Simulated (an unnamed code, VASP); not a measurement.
**C (amorphous carbon) in two plane-wave programs**

Aim: how closely do two programs agree when they are given the same cell, functional and k mesh? The cell is taken from a series of runs on this material, whose earlier steps may have relaxed, scaled, displaced or heated it; both programs get it as it stands.

Program: the unnamed code. Level of theory: plane waves, with VASP 6.6.1 beside it; PBE. Results are calculated unless marked as measured.

### Step 1. The structure

The cell holds 150 atoms: 150 C. Its edges and angles: a = 10.082 Å, b = 10.082 Å, c = 10.082 Å, α = 90.0°, β = 90.0°, γ = 90.0°. As first built, before any earlier steps moved the atoms or strained the cell (in the runner's words): 150 atoms (150 C) placed at random at 2.92 g/cm^3, melted at 6000 K for 10 ps at fixed volume with the Tersoff potential (Tersoff, Phys. Rev. B 39, 5566 (1989)). Quenched from 6000 K to 300 K at 100 K/ps and fixed volume, held 5 ps, then minimised at fixed cell.

### Step 2. The unnamed code: single point, PBE

The unnamed code runs on its default PAW (the set named soft_2) files.

With cell and atoms fixed, the geometry can't cause a difference; cores, projectors, grids and the points listed under the comparison can.

Contents of input.yaml:

```yaml
crystal:
  lattice:
    - [10.0824, 0.0, 0.0]
    - [0.0, 10.0824, 0.0]
    - [0.0, 0.0, 10.0824]
  atoms:
    - { symbol: C, position: [0.18542, 0.25009, 0.68729] }
    - { symbol: C, position: [0.42123, 0.15941, 0.76588] }
    - { symbol: C, position: [0.03103, 0.22288, 0.33185] }
    - { symbol: C, position: [0.01845, 0.4832, 0.70091] }
    - { symbol: C, position: [0.06623, 0.26204, 0.46788] }
    - { symbol: C, position: [0.35954, 0.92107, 0.77806] }
    - { symbol: C, position: [0.50309, 0.53867, 0.8941] }
    - { symbol: C, position: [0.33436, 0.18628, 0.33823] }
    - { symbol: C, position: [0.10804, 0.24274, 0.96771] }
    - { symbol: C, position: [0.6407, 0.76542, 0.06538] }
    - { symbol: C, position: [0.8461, 0.50661, 0.39984] }
    - { symbol: C, position: [0.01649, 0.98399, 0.97782] }
    - { symbol: C, position: [0.67573, 0.73482, 0.92202] }
    - { symbol: C, position: [0.36545, 0.84065, 0.04632] }
    - { symbol: C, position: [0.00166, 0.83287, 0.48658] }
    - { symbol: C, position: [0.64306, 0.80602, 0.3371] }
    - { symbol: C, position: [0.20823, 0.61443, 0.73542] }
    - { symbol: C, position: [0.72129, 0.71408, 0.59278] }
    - { symbol: C, position: [0.86965, 0.47675, 0.92767] }
    - { symbol: C, position: [0.22832, 0.1554, 0.94585] }
    - { symbol: C, position: [0.61587, 0.35728, 2.0e-05] }
    - { symbol: C, position: [0.18421, 0.00973, 0.95864] }
    - { symbol: C, position: [0.88355, 0.2737, 0.30055] }
    - { symbol: C, position: [0.82143, 0.27677, 0.15823] }
    - { symbol: C, position: [0.6734, 0.48497, 0.05108] }
    - { symbol: C, position: [0.00951, 0.46306, 0.8681] }
    - { symbol: C, position: [0.9086, 0.01396, 0.0988] }
    - { symbol: C, position: [0.46286, 0.03945, 0.09297] }
    - { symbol: C, position: [0.04932, 0.22553, 0.09408] }
    - { symbol: C, position: [0.17451, 0.23275, 0.53875] }
[... 114 atom lines left out ...]
    - { symbol: C, position: [0.44442, 0.44577, 0.49666] }
    - { symbol: C, position: [0.80565, 0.61761, 0.63954] }
    - { symbol: C, position: [0.51803, 0.74816, 0.71178] }
    - { symbol: C, position: [0.32079, 0.36287, 0.83961] }
    - { symbol: C, position: [0.03444, 0.74888, 0.61666] }
    - { symbol: C, position: [0.8613, 0.37149, 0.40921] }
kpoints:
  mp_grid: { grid: [1, 1, 1] }
hamiltonian:
  xc: pbe
scf:
  occupations: { method: gaussian, width: 0.05 }
output:
  forces: true
  stress: true
  populations: true
  dos:
    method: { smearing: { sigma: 0.08 } }
    de: 0.1
    projected: { site_lists: { C: [C] } }
  eigenvalues: true
  write_density: true
  write_potential: true
  volumetric_format: npy
  elf: true
```

The run is started by

```console
dft run input.yaml --threads 4 --pin off --max-ram 8192MiB --backend cpu --events-out ev --progress --plain --runs-dir out
```

Numbers of over 12 decimals in the logs are rounded to 6 here.

The log of the run:

```text
Engine: dft, aarch64-unknown-linux-gnu
Pseudopotentials: kind: paw
Pseudopotential: C, paw, valence charge 4, recommended cutoff 420 eV (normal), C.paw
Functional definition: PBE
  parameter kappa = 0.804
  parameter beta = 0.066725
  exchange = pbe_x(kappa = kappa, mu = beta*pi^2/3)
  correlation = pbe_c(beta = beta)
Crystal: 150 atoms, lattice volume = 1024.924 Å³
Basis set: ecut = 420 eV, 20005 PW (Γ), exchange–correlation on 144×144×144 points (8 copies of the dense FFT grid, shifted against one another)
Bands: 450, of which v1, the nominal top of the filled ones, is band 300 counted from 1 (299 counted from 0)
Symmetry: 1 space group operations
Space group: P1 (ITA 1), of the structure as read, at distance tolerance 1.0e-4 Å
k-points: 1
Non-local potential: C, projectors of the file, l = 0: 2, l = 1: 2, l = 2: 1
PAW form: soft (Blöchl's): semilocal exchange-correlation on the pseudo side does not see the compensation charge
PAW one-centre angular grid: C, 110 points (default); XC on 64 Gauss nodes
Initial density: superposition of atomic densities (neutral atoms: chi_scale 0, normalization atom), corrected by the library's trained network
Initial wavefunctions: pseudopotential atomic-orbital guess
Functional: x = pbe(κ = 0.804, μ = 0.219515), c = pbe(β = 0.066725)
SCF iter   1: F=—  HF=-37526.517810 eV  |F-HF|=—  |Δ(HF+E_count)|=         —  Δρ=1.68e-2  dr2=6.74e0  ethr=1.77e-3  ⟨swp⟩=6.0  Hψ=1839  notcnv=0  defer=116
preconditioner: auto → Resta (q_TF=auto, 2.495 Å⁻¹)  ε∞=4.6  [insulator: Δε(μ)=0.194 eV  Ē_g=15.046 eV  σ=0.050 eV  W_gap=0.99  n_scr=256 (ndim 8)  ℏωp=28.4 eV  f_vac=0.002  D(μ)=1.07/eV (n_scr^D=0)  ε∞_Penn≈4.6]
SCF iter   2: F=—  HF=-37525.763066 eV  |F-HF|=—  |Δ(HF+E_count)|=   7.55e-1  Δρ=8.25e-3  dr2=1.47e0  ethr=1.12e-3  ⟨swp⟩=1.0  Hψ=518  notcnv=0  defer=126
SCF iter   3: F=—  HF=-37525.475730 eV  |F-HF|=—  |Δ(HF+E_count)|=   2.87e-1  Δρ=2.24e-3  dr2=1.09e-1  ethr=2.46e-4  ⟨swp⟩=2.0  Hψ=467  notcnv=0  defer=140
SCF iter   4: F=—  HF=-37525.465020 eV  |F-HF|=—  |Δ(HF+E_count)|=   1.07e-2  Δρ=7.02e-4  dr2=4.78e-3  ethr=1.82e-5  ⟨swp⟩=1.0  Hψ=518  notcnv=0  defer=140
SCF iter   5: F=—  HF=-37525.464761 eV  |F-HF|=—  |Δ(HF+E_count)|=   2.59e-4  Δρ=1.71e-4  dr2=4.63e-4  ethr=7.97e-7  ⟨swp⟩=2.0  Hψ=516  notcnv=0  defer=140
SCF iter   6: F=—  HF=-37525.464857 eV  |F-HF|=—  |Δ(HF+E_count)|=   9.58e-5  Δρ=3.69e-5  dr2=1.83e-5  ethr=7.72e-8  ⟨swp⟩=3.0  Hψ=613  notcnv=0  defer=140
SCF iter   7: F=—  HF=-37525.466678 eV  |F-HF|=—  |Δ(HF+E_count)|=   1.82e-3  Δρ=9.41e-6  dr2=2.10e-6  ethr=3.05e-9  ⟨swp⟩=3.0  Hψ=744  notcnv=0  defer=140
SCF iter   8: F=—  HF=-37525.466679 eV  |F-HF|=—  |Δ(HF+E_count)|=   3.44e-7  Δρ=2.65e-6  dr2=1.18e-7  ethr=3.51e-10  ⟨swp⟩=3.0  Hψ=596  notcnv=0  defer=140
SCF iter   9: F=-37525.466679 eV  HF=-37525.466679 eV  |F-HF|=8.68e-9  |Δ(HF+E_count)|=   2.07e-8  Δρ=8.73e-7  dr2=1.46e-8  ethr=1.67e-11  ⟨swp⟩=20.0  Hψ=3565  notcnv=0
SCF 1 converged in 9 iterations: F = -37525.466679 eV  dr2 = 1.46e-8
  greatest PAW one-centre occupation: 0.697 electrons in one spin orbital (limit 2), on the C atom at site 75 (counted from 0), in its partial waves of l = 0
SCF converged after 9 iterations
Free energy (F): -37525.466679 eV
Harris-Foulkes:  -37525.466679 eV  (|F-HF|=8.68e-9)
Internal energy: -37525.462932 eV  (E = F + TS)
E sigma→0 (E₀):  -37525.464805 eV
Entropy (-TS):   -0.003747 eV (-0.025 meV/atom)
Fermi energy:    10.802240 eV
--- Per-component energies (eV) ---
  E_band       = 980.547767
  E_kinetic    = 13528.016318
  E_local      = -14534.350024  (includes V_loc(G=0)·N_el)
  E_nonlocal   = 4021.269966
  E_hartree    = 3929.581783
  E_xc         = -7196.945623
  E_vxc        = -8921.634846  (∫ρ·V_xc dr)
  E_paw        = -14862.017098  (= ΣΔE_a)
  E_vpaw       = -971.919224  (= ΣTr[D̂ρ^β])
  E_aug_tail   = 0.001165  (compensation charges beyond the density's cutoff)
  E_ewald      = -22411.019419
  E_smearing   = -0.003747  (= −TS)
  E_closure    = 0.000000  (closes the sum)
  Σ components = -37525.466679   (vs F -37525.466679, Δ=0.00e0)
--- Forces (eV/Å), atoms counted from 1 ---
  atom   1  C     -0.00030670     0.00698973     0.00435518
  atom   2  C     -0.00697164     0.00607790     0.00349460
  atom   3  C     -0.00723804     0.00769317    -0.00123528
  atom   4  C      0.00351206    -0.00137480     0.00035811
  atom   5  C     -0.03310526     0.00372898    -0.01674379
  atom   6  C     -0.00705443     0.00271409     0.00587949
  atom   7  C     -0.01519497     0.00736756    -0.01311885
  atom   8  C      0.00174496     0.00596379    -0.00368148
  atom   9  C      0.00962454    -0.00047215     0.00400345
  atom  10  C     -0.00386339    -0.00597465     0.01635772
  atom  11  C     -0.01382584     0.03164160    -0.03179702
  atom  12  C     -0.00499283     0.00760358     0.00228589
[...]
atom 136  C      0.00885737     0.00268176     0.01496624
  atom 137  C      0.01151956    -0.00167402    -0.00412706
  atom 138  C     -0.00388816     0.00019861     0.00289782
  atom 139  C      0.00329960     0.00858319     0.00423280
  atom 140  C     -0.00343575     0.00204161    -0.00276300
  atom 141  C     -0.00841512     0.00182975    -0.04125733
  atom 142  C      0.01690319    -0.01651232     0.00050549
  atom 143  C     -0.00250883     0.00678729     0.00193930
  atom 144  C     -0.00047389     0.00168386    -0.00101129
  atom 145  C     -0.00312136    -0.00187568    -0.00148838
  atom 146  C      0.01879493    -0.01772777     0.01110577
  atom 147  C     -0.00485864    -0.01380391    -0.01687815
  atom 148  C      0.00746036     0.00179361    -0.01674407
  atom 149  C     -0.00190874    -0.00737545    -0.00100353
  atom 150  C     -0.01458343    -0.01705666     0.00605831
  max |Σ_I F_I| component: 3.42e-5 eV/Å
--- Stress (GPa, compression-positive) ---
       -7.837819      -0.418455      -6.538743
       -0.418455      -3.745067       5.916548
       -6.538743       5.916548      -3.891505
  P = ⅓ Tr σ = -5.1581 GPa (-51.581 kbar)
--- Band table (eV) ---
  k-point 0: bands = [... 296 lower, 10.2644, 10.3996, 10.4656, 10.7199, 10.8846, 11.0363, 11.3085, 11.6924, ... 146 higher]
--- Löwdin populations: 150 sites ---
  site symbol       q [e]
     0      C      3.9895
     1      C      3.9782
     2      C      3.9856
     3      C      3.9824
     4      C      4.0011
     5      C      3.9739
     6      C      3.9805
     7      C      4.0569
     8      C      3.9647
     9      C      3.9761
    10      C      3.9677
    11      C      3.9942
    12      C      3.9726
    13      C      4.0072
    14      C      3.9754
    15      C      3.9591
    16      C      3.9464
    17      C      4.0192
    18      C      3.9580
    19      C      3.9740
    20      C      3.9105
    21      C      3.9690
    22      C      3.9446
    23      C      3.9840
[...]
142      C      3.9670
   143      C      3.9785
   144      C      3.9607
   145      C      3.9873
   146      C      3.9885
   147      C      4.0273
   148      C      3.9670
   149      C      4.0293
  spilling = 0.005720 (of n_electrons = 600.000000)
```

It took 45 s on 4 threads of Arm Neoverse N1, shared host; peak memory 1.6 GiB.

In the SCF lines HF is the Harris–Foulkes energy and dr2 the Hartree energy of the density residual, in eV; the loop may stop once dr2 is under the threshold and the program's other checks hold. Hψ counts applications of the Hamiltonian.

### Step 3. VASP: single point, PBE

The same cell, functional, mesh and smearing now go to VASP, with its own data sets.

Lines of VASP's logs that name or quote its potential files are left out.

Contents of INCAR:

```
SYSTEM = C
PREC = Accurate
ENCUT = 600
EDIFF = 1E-06
NELM = 120
ISMEAR = 0
SIGMA = 0.05
LREAL = Auto
ALGO = Normal
GGA = PE
NBANDS = 405
LORBIT = 11
LWAVE = .FALSE.
LCHARG = .FALSE.
ISIF = 2
LASPH = .TRUE.
GGA_COMPAT = .FALSE.
EFERMI = MIDGAP
```

Contents of POSCAR:

```
C
1.0
   10.0824000000      0.0000000000      0.0000000000
    0.0000000000     10.0824000000      0.0000000000
    0.0000000000      0.0000000000     10.0824000000
C
150
Direct
    0.1854200000      0.2500900000      0.6872900000
    0.4212300000      0.1594100000      0.7658800000
    0.0310300000      0.2228800000      0.3318500000
    0.0184500000      0.4832000000      0.7009100000
    0.0662300000      0.2620400000      0.4678800000
    0.3595400000      0.9210700000      0.7780600000
    0.5030900000      0.5386700000      0.8941000000
    0.3343600000      0.1862800000      0.3382300000
    0.1080400000      0.2427400000      0.9677100000
    0.6407000000      0.7654200000      0.0653800000
    0.8461000000      0.5066100000      0.3998400000
    0.0164900000      0.9839900000      0.9778200000
    0.6757300000      0.7348200000      0.9220200000
    0.3654500000      0.8406500000      0.0463200000
    0.0016600000      0.8328700000      0.4865800000
    0.6430600000      0.8060200000      0.3371000000
    0.2082300000      0.6144300000      0.7354200000
    0.7212900000      0.7140800000      0.5927800000
    0.8696500000      0.4767500000      0.9276700000
    0.2283200000      0.1554000000      0.9458500000
    0.6158700000      0.3572800000      0.0000200000
    0.1842100000      0.0097300000      0.9586400000
    0.8835500000      0.2737000000      0.3005500000
    0.8214300000      0.2767700000      0.1582300000
    0.6734000000      0.4849700000      0.0510800000
    0.0095100000      0.4630600000      0.8681000000
    0.9086000000      0.0139600000      0.0988000000
    0.4628600000      0.0394500000      0.0929700000
    0.0493200000      0.2255300000      0.0940800000
    0.1745100000      0.2327500000      0.5387500000
[... 114 atom lines left out ...]
    0.4444200000      0.4457700000      0.4966600000
    0.8056500000      0.6176100000      0.6395400000
    0.5180300000      0.7481600000      0.7117800000
    0.3207900000      0.3628700000      0.8396100000
    0.0344400000      0.7488800000      0.6166600000
    0.8613000000      0.3714900000      0.4092100000
```

Contents of KPOINTS:

```
Automatic mesh
0
Gamma
1 1 1
0 0 0
```

Potentials, in the order of the species: C (PBE family, release 64).

The run is started by

```console
export OMP_NUM_THREADS=3
mpirun -np 1 vasp_gam
```

The log of the run:

```text
[banner, memory and clock lines left out]
running    1 mpi-ranks, on    1 nodes
[...]
Offloading initialized ...    1 GPUs detected
[...]
LDA part: xc-table for (Slater+PW92), standard interpolation
 POSCAR, INCAR and KPOINTS ok, starting setup
[...]
entering main loop
       N       E                     dE             d eps       ncg     rms          rms(c)
DAV:   1     0.441887501009E+04    0.44189E+04   -0.39239E+05   810   0.170E+03
DAV:   2    -0.880611079935E+03   -0.52995E+04   -0.49678E+04  1031   0.360E+02
DAV:   3    -0.131232761661E+04   -0.43172E+03   -0.42117E+03  1004   0.970E+01
DAV:   4    -0.132448661982E+04   -0.12159E+02   -0.12048E+02   980   0.174E+01
[...]
DAV:  18    -0.126853374933E+04   -0.53839E-05   -0.15228E-04   948   0.118E-02    0.149E-02
DAV:  19    -0.126853374846E+04    0.86476E-06   -0.37885E-05   956   0.673E-03    0.521E-03
DAV:  20    -0.126853374896E+04   -0.49402E-06   -0.56184E-06   676   0.320E-03
   1 F= -.12685337E+04 E0= -.12685319E+04  d E =-.373356E-02
```

From OUTCAR (step 3):

```text
  FREE ENERGIE OF THE ION-ELECTRON SYSTEM (eV)
  ---------------------------------------------------
  free  energy   TOTEN  =     -1268.5337489554 eV

  energy  without entropy=    -1268.5300153968  energy(sigma->0) =    -1268.53188218
```

The run ends at a pressure of -5.17 GPa, with forces up to 0.095 eV/Å.

### Step 4. Side by side

Known differences besides the potentials themselves: the cutoff is 420 eV in the unnamed code and 600 eV in VASP (PREC = Accurate, projectors in real space). Total energies have different zeros and are not compared.

Compared:

```csv
quantity,unnamed code,VASP,difference
pressure (GPa),-5.16,-5.17,+0.01
gap on the k mesh (eV),0.165,0.165,0.000
```

The largest component of a force difference here is 54 meV/Å. A gap on the mesh is an upper bound, since the band edges may lie between its points.

### Step 5. What came out

```yaml
r_m_s_force_difference_single_point_pbe: 15 meV/Å
```

In words: The r.m.s. force difference is 15 meV/Å (single point, PBE), beyond the 12 meV/Å picked in this series as the mark of a large difference. What causes the difference of the single point, PBE pair stays open here. Such differences can come from data sets, numerical settings and the points named under the comparisons, not from the functional's error against experiment.

[Lines on the potential files, build, host, timing and source positions are cut from VASP's logs without a mark.]

[Logs are printed without paths, hosts, clocks, repeated set-up lines and the standing remarks that a program may print on its own settings, such as how far it seeks lower states.]

[Hosts, paths, dates, database ids (printed as entryN), source tags and the programs' standing remarks are cut or masked in the printed files.]

[VASP runs that did not converge can be left out without a line of their own.]
